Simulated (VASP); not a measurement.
# NbTe2 (P-3m1) in VASP: further runs, part 2 of 2

VASP 6.6.1.

## (3) Relaxation of cell and atoms, PBEsol, target pressure 5 GPa, at which the enthalpy is minimised

This run uses another cell than the first one, of 28.56 Å³/atom.

INCAR

```
PREC = Accurate
ENCUT = 600
EDIFF = 1E-7
ISMEAR = 1
SIGMA = 0.15
LREAL = F
LASPH = T
NELM = 60
ALGO = Normal
ISIF = 3
LWAVE = F
LCHARG = F
GGA = PS
IBRION = 2
NSW = 80
EDIFFG = -0.05
PSTRESS = 50.0
```

KPOINTS

```
regular mesh
0
Gamma
  9 9 4
```

POSCAR

```
NbTe2
1.0
    3.7204640000      0.0000000000      0.0000000000
   -1.8602320000      3.2220163379      0.0000000000
    0.0000000000      0.0000000000      7.1482660000
Nb Te
1 2
Direct
    0.0000000000      0.0000000000      0.0000000000
    0.6666670000      0.3333330000      0.7456320000
    0.3333330000      0.6666670000      0.2543680000
```

Potentials or basis: VASP PAW PBE potentials, release 64 (Nb_sv, Te).

The run is started by

```console
cat potpaw_PBE.64/Nb_sv/POTCAR potpaw_PBE.64/Te/POTCAR > POTCAR
mpirun -np 1 vasp_std > vasp.out
```

OUTCAR:

```text
PREC = Accurate
   ENCUT = 600
   EDIFF = 1E-7
   ISMEAR = 1
   LREAL = F
   LASPH = T
   NELM = 60
   ISIF = 3
   GGA = PS
   IBRION = 2
   NSW = 80
   EDIFFG = -0.05
   PSTRESS = 50.0

 ion  position               nearest neighbor table
   1  0.000  0.000  0.000-   2 2.81   3 2.81   2 2.81   3 2.81   2 2.81   3 2.81
   2  0.667  0.333  0.746-   1 2.81   1 2.81   1 2.81
   3  0.333  0.667  0.254-   1 2.81   1 2.81   1 2.81

  LATTYP: Found a hexagonal cell.
 ALAT       =     3.7204640000
 C/A-ratio  =     1.9213372311

  Lattice vectors:

 A1 = (   3.7204640000,   0.0000000000,   0.0000000000)
 A2 = (  -1.8602320000,   3.2220163379,   0.0000000000)
 A3 = (   0.0000000000,   0.0000000000,   7.1482660000)

Analysis of symmetry for initial positions (statically):
=====================================================================
 Subroutine PRICEL returns:
 Original cell was already a primitive cell.

 Routine SETGRP: Setting up the symmetry group for a
 hexagonal supercell.

 Subroutine GETGRP returns: Found 12 space group operations
 (whereof 12 operations were pure point group operations)
 out of a pool of 24 trial point group operations.

The static configuration has the point symmetry D_3d.

Analysis of symmetry for dynamics (positions and initial velocities):
=====================================================================
 Subroutine PRICEL returns:
 Original cell was already a primitive cell.

 Routine SETGRP: Setting up the symmetry group for a
 hexagonal supercell.

 Subroutine GETGRP returns: Found 12 space group operations
 (whereof 12 operations were pure point group operations)
 out of a pool of 24 trial point group operations.

The dynamic configuration has the point symmetry D_3d.

 Subroutine INISYM returns: Found 12 space group operations
 (whereof 12 operations are pure point group operations),
 and found     1 'primitive' translations

----------------------------------------------------------------------------------------

                                     Primitive cell

  volume of cell :      85.6891

  direct lattice vectors                    reciprocal lattice vectors
     3.720464000  0.000000000  0.000000000     0.268783679  0.155182329  0.000000000
    -1.860232000  3.222016338  0.000000000     0.000000000  0.310364658  0.000000000
     0.000000000  0.000000000  7.148266000     0.000000000  0.000000000  0.139894067

  length of vectors
     3.720464000  3.720464000  7.148266000     0.310364658  0.310364658  0.139894067

  position of ions in fractional coordinates (direct lattice)
     0.000000000  0.000000000  0.000000000
     0.666667000  0.333333000  0.745632000
     0.333333000  0.666667000  0.254368000

  ion indices of the primitive-cell ions
   primitive index   ion index
                 1           1
                 2           2
                 3           3

----------------------------------------------------------------------------------------

 KPOINTS: regular mesh

Automatic generation of k-mesh.
 Grid dimensions read from file:
 generate k-points for:    9    9    4

 Generating k-lattice:

  Cartesian coordinates                     Fractional coordinates (reciprocal lattice)
     0.029864853  0.017242481  0.000000000     0.111111111  0.000000000  0.000000000
     0.000000000  0.034484962  0.000000000     0.000000000  0.111111111  0.000000000
     0.000000000  0.000000000  0.034973517     0.000000000  0.000000000  0.250000000

  Length of vectors
     0.034484962  0.034484962  0.034973517

  Shift w.r.t. Gamma in fractional coordinates (k-lattice)
     0.000000000  0.000000000  0.000000000

 Subroutine IBZKPT returns following result:
 ===========================================

 Found     43 irreducible k-points:

 Following reciprocal coordinates:
            Coordinates               Weight
  0.000000  0.000000  0.000000      1.000000
  0.111111  0.000000  0.000000      6.000000
  0.222222  0.000000  0.000000      6.000000
  0.333333  0.000000  0.000000      6.000000
  0.444444  0.000000  0.000000      6.000000
  0.111111  0.111111  0.000000      6.000000
[... 16 lines left out ...]
  0.222222  0.111111  0.250000     12.000000
 -0.111111  0.333333  0.250000     12.000000
 [... further k-points ...]
   k-points           NKPTS =     43   k-points in BZ     NKDIM =     43   number of bands    NBANDS=     16
   number of dos      NEDOS =    301   number of ions     NIONS =      3
   total plane-waves  NPLWV =  54000
   dimension x,y,z NGX =    30 NGY =   30 NGZ =   60
   dimension x,y,z NGXF=    60 NGYF=   60 NGZF=  120
   ions per type =               1   2
   NGX,Y,Z   is equivalent  to a cutoff of  13.41, 13.41, 13.95 a.u.
   NGXF,Y,Z  is equivalent  to a cutoff of  26.81, 26.81, 27.91 a.u.
 SYSTEM =  unknown system
   PREC   = accura    normal or accurate (medium, high low for compatibility)
   ISTART =      0    job   : 0-new  1-cont  2-samecut
   ICHARG =      2    charge: 1-file 2-atom 10-const
   ISPIN  =      1    spin polarized calculation?
   LNONCOLLINEAR =      F non collinear calculations
   LSORBIT =      F    spin-orbit coupling
   LASPH  =      T    aspherical Exc in radial PAW
   ENCUT  =  600.0 eV  44.10 Ry    6.64 a.u.   7.43  7.43 14.28*2*pi/ulx,y,z
   NELM   =     60;   NELMIN=  2; NELMDL= -5     # of ELM steps
   EDIFF  = 0.1E-06   stopping-criterion for ELM
   LREAL  =      F    real-space projection
   EDIFFG = -.5E-01   stopping-criterion for IOM
   NSW    =     80    number of steps for IOM
   IBRION =      2    ionic relax: 0-MD 1-quasi-New 2-CG
   NFREE  =      1    steps in history (QN), initial steepest desc. (CG)
   ISIF   =      3    stress and relaxation
   ISYM   =      2    0-nonsym 1-usesym 2-fastsym
   POTIM  = 0.5000    time-step for ionic-motion
   TEBEG  =    0.0;   TEEND  =   0.0 temperature during run
   PSTRESS=   50.0 pullay stress
   NELECT =      25.0000    total number of electrons
   NUPDOWN=      -1.0000    fix difference up-down
   EMIN   =  10.00;   EMAX   =-10.00  energy-range for DOS
   EFERMI =   0.00;   METHOD = LEGACY
   ISMEAR =     1;   SIGMA  =   0.15  broadening in eV -4-tet -1-fermi 0-gaus
   EFERMI_NEDOS =   21; number of points for ismear=-14 and -15
   IALGO  =     38    algorithm
   IMIX   =      4    mixing-type and parameters
     AMIX     =   0.40;   BMIX     =  1.00
     AMIX_MAG =   1.60;   BMIX_MAG =  1.00
  volume/ion in A,a.u.               =      28.56       192.75
  Fermi-wavevector in a.u.,A,eV,Ry     =   1.085791  2.051848 16.040487  1.178943
  Thomas-Fermi vector in A             =   2.221913
   LORBIT       =      0    0 simple, 1 ext, 2 COOP (PROOUT), +10 PAW based schemes
   GGA     = PS    functional components
   LHFCALC =     F    Hartree Fock is set to
   AEXX    =    0.0000 exact exchange contribution
   IVDW    =     0    specifies the selected vdW correction
   LEPSILON=     F    determine dielectric tensor
   LRPA    =     F    only Hartree local field effects (RPA)
 conjugate gradient relaxation of ions
 non-spin polarized calculation
 Methfessel and Paxton  Order N= 1 SIGMA  =   0.15
  energy-cutoff  :      600.00
  volume of cell :       85.69
 maximum number of plane-waves:      2915
 NGX is ok and might be reduce to    30
   NGX = 15   NGY = 15   NGZ = 29

--------------------------------------- Ionic step        1  -------------------------------------------

 number of electron      24.9999998 magnetization

 Free energy of the ion-electron system (eV)
  ---------------------------------------------------
  ext. energy  EPLUGINS =         0.00000000
  ---------------------------------------------------
  free energy    TOTEN  =       -19.23904656 eV

  energy without entropy =      -19.23707491  energy(sigma->0) =      -19.23838935

 E-fermi :   6.9399     XC(G=0):  -9.9304

 val. band max:        6.9300336254   @ k =   0.0000   0.0000   0.0000
 cond. band min:       6.9434666951   @ k =   0.1111   0.0000   0.2500
 fundamental gap:      0.0134330697
 Fermi energy:         6.9399036497
[... 568 lines left out ...]
  energy  without entropy=      -19.2298241178  energy(sigma->0) =      -19.23020947

  enthalpy is  TOTEN    =       -16.7975468483 eV   P V=        2.4328553036

[... ionic steps 4 to 7 ...]

--------------------------------------- Ionic step        8  -------------------------------------------

 number of electron      24.9999998 magnetization

------------------------ aborting loop because EDIFF is reached ----------------------------------------
[... 538 lines left out ...]
--------------------------------------- Ionic step       10  -------------------------------------------

 number of electron      24.9999999 magnetization

 Free energy of the ion-electron system (eV)
  ---------------------------------------------------
  ext. energy  EPLUGINS =         0.00000000
  ---------------------------------------------------
  free energy    TOTEN  =       -19.23735013 eV

  energy without entropy =      -19.23494710  energy(sigma->0) =      -19.23654912

 E-fermi :   9.7561     XC(G=0): -11.0186

 val. band max:        9.7337299584   @ k =   0.3333   0.1111   0.0000
 cond. band min:       9.7890957682   @ k =   0.4444   0.1111   0.0000
 fundamental gap:      0.0553658097
 Fermi energy:         9.7560731465
[... 490 lines left out ...]
  energy  without entropy=      -19.2349470998  energy(sigma->0) =      -19.23654912

  enthalpy is  TOTEN    =       -17.0542161955 eV   P V=        2.1831339336

 reached required accuracy - stopping structural energy minimisation
```

OSZICAR:

```text
N       E                     dE             d eps       ncg     rms          rms(c)
DAV:   1     0.205186231199E+03    0.20519E+03   -0.12235E+04  1376   0.151E+03
DAV:   2    -0.677966231656E+01   -0.21197E+03   -0.20974E+03  1864   0.414E+02
DAV:   3    -0.195724153946E+02   -0.12793E+02   -0.12610E+02  2360   0.824E+01
[... 126 lines left out ...]
DAV:   6    -0.192370567692E+02   -0.35137E-02   -0.86744E-03  2480   0.559E-01    0.159E-01
DAV:   7    -0.192373213829E+02   -0.26461E-03   -0.16507E-03  2392   0.304E-01    0.436E-02
DAV:   8    -0.192373472053E+02   -0.25822E-04   -0.20554E-04  2064   0.120E-01    0.710E-02
DAV:   9    -0.192373492440E+02   -0.20387E-05   -0.14403E-05  2128   0.295E-02    0.223E-02
DAV:  10    -0.192373501816E+02   -0.93757E-06   -0.14087E-06  1960   0.133E-02    0.851E-03
DAV:  11    -0.192373501292E+02    0.52446E-07   -0.26965E-07  1304   0.308E-03
  10 F= -.17054216E+02 E0= -.17053415E+02  d E =-.757037E-02
```

CONTCAR:

```text
NbTe2
   1.00000000000000
     3.5541295669326010   -0.0000000000000000    0.0000000000000000
    -1.7770647834663005    3.0779664933584656   -0.0000000000000000
     0.0000000000000001   -0.0000000000000000    6.3947535887366467
  Nb              Te
     1     2
Direct
     0.0000000000000000    1.0000000000000000    0.0000000000000000
     0.6666669999999968    0.3333330000000032    0.7133709218634677
     0.3333330000000032    0.6666669999999968    0.2866290781365322

  0.00000000E+00  0.00000000E+00  0.00000000E+00
  0.00000000E+00  0.00000000E+00  0.00000000E+00
  0.00000000E+00  0.00000000E+00  0.00000000E+00
```

Run time: 9.8 min. Hardware: 1 thread of Intel Xeon Platinum 8259CL at 2.50GHz (Skylake/Cascade Lake), shared host; peak memory 0.28 GiB.

Results:

| Item | Value |
| --- | --- |
| Free energy | -19.2374 eV |
| Relaxed volume | 23.32 Å³/atom |
| Relaxed cell | a = 3.554 Å, b = 3.554 Å, c = 6.395 Å, α = 90.00°, β = 90.00°, γ = 120.00° |
| Space group after relaxing (to 0.1 Å) | P-3m1 (No. 164) |
| Energy change on relaxing (the run minimises the enthalpy) | +0.6 meV/atom |
| Ionic steps | 10 |
| Pressure after relaxing | 5.1 GPa |
| Largest force after relaxing | 0.020 eV/Å |
| Band gap on the k mesh | zero (an odd number of electrons rules out a gap without spin polarisation) |

Forces on the atoms (eV/Å):
```
Nb   0.000  0.000  0.000
Te   0.000  0.000 -0.020
Te   0.000  0.000  0.020
```

Stress tensor (GPa, compression positive):
```
5.18 0.00 0.00
0.00 5.18 0.00
0.00 0.00 4.85
```

Step by step:
```tsv
step	energy change (eV)	largest force (eV/Å)	pressure (GPa)	volume (Å³)
1	0.0000	0.1351	-3.52	85.69
2	0.8034	3.3469	23.20	68.20
3	0.0086	1.0624	4.64	77.96
4	0.0147	1.0999	4.91	77.75
5	-0.0132	0.7085	4.93	75.70
6	0.0203	0.2682	5.12	73.53
7	-0.0072	0.1672	4.50	72.94
8	-0.0253	0.1631	3.32	71.06
9	0.2002	0.6258	11.97	66.29
10	0.0017	0.0197	5.07	69.96
```

Final structure:
```
CELL_PARAMETERS angstrom
3.55413 0.00000 0.00000
-1.77706 3.07797 0.00000
0.00000 0.00000 6.39475
ATOMIC_POSITIONS crystal
Nb 0.00000 0.00000 0.00000
Te 0.66667 0.33333 0.71337
Te 0.33333 0.66667 0.28663
```

Levels at points of the mesh, in eV from the Fermi level:
```tsv
k point	band 9	band 10	band 11	band 12	band 13	band 14	band 15	band 16
(0.00, 0.00, 0.00)	-2.27	-1.00	-0.02	-0.02	0.34	1.35	1.35	3.26
(0.00, 0.00, 0.50)	-2.16	-2.16	-0.05	-0.05	0.74	0.74	0.79	4.22
```

Caveat: the cell is relaxed towards a set pressure, so the run minimises the enthalpy, not the energy; the volume moved by over 15 % at a fixed basis, so the end points are rough; the PAW data sets were made with another functional, which shifts forces and pressure a little; spin-orbit coupling is left out, which moves the levels of the heavy elements; an odd number of electrons without spin polarisation forces a metal; a magnetic or distorted state may lie lower.

The gap in the log of VASP goes by the Fermi energy; the results here count the filled bands.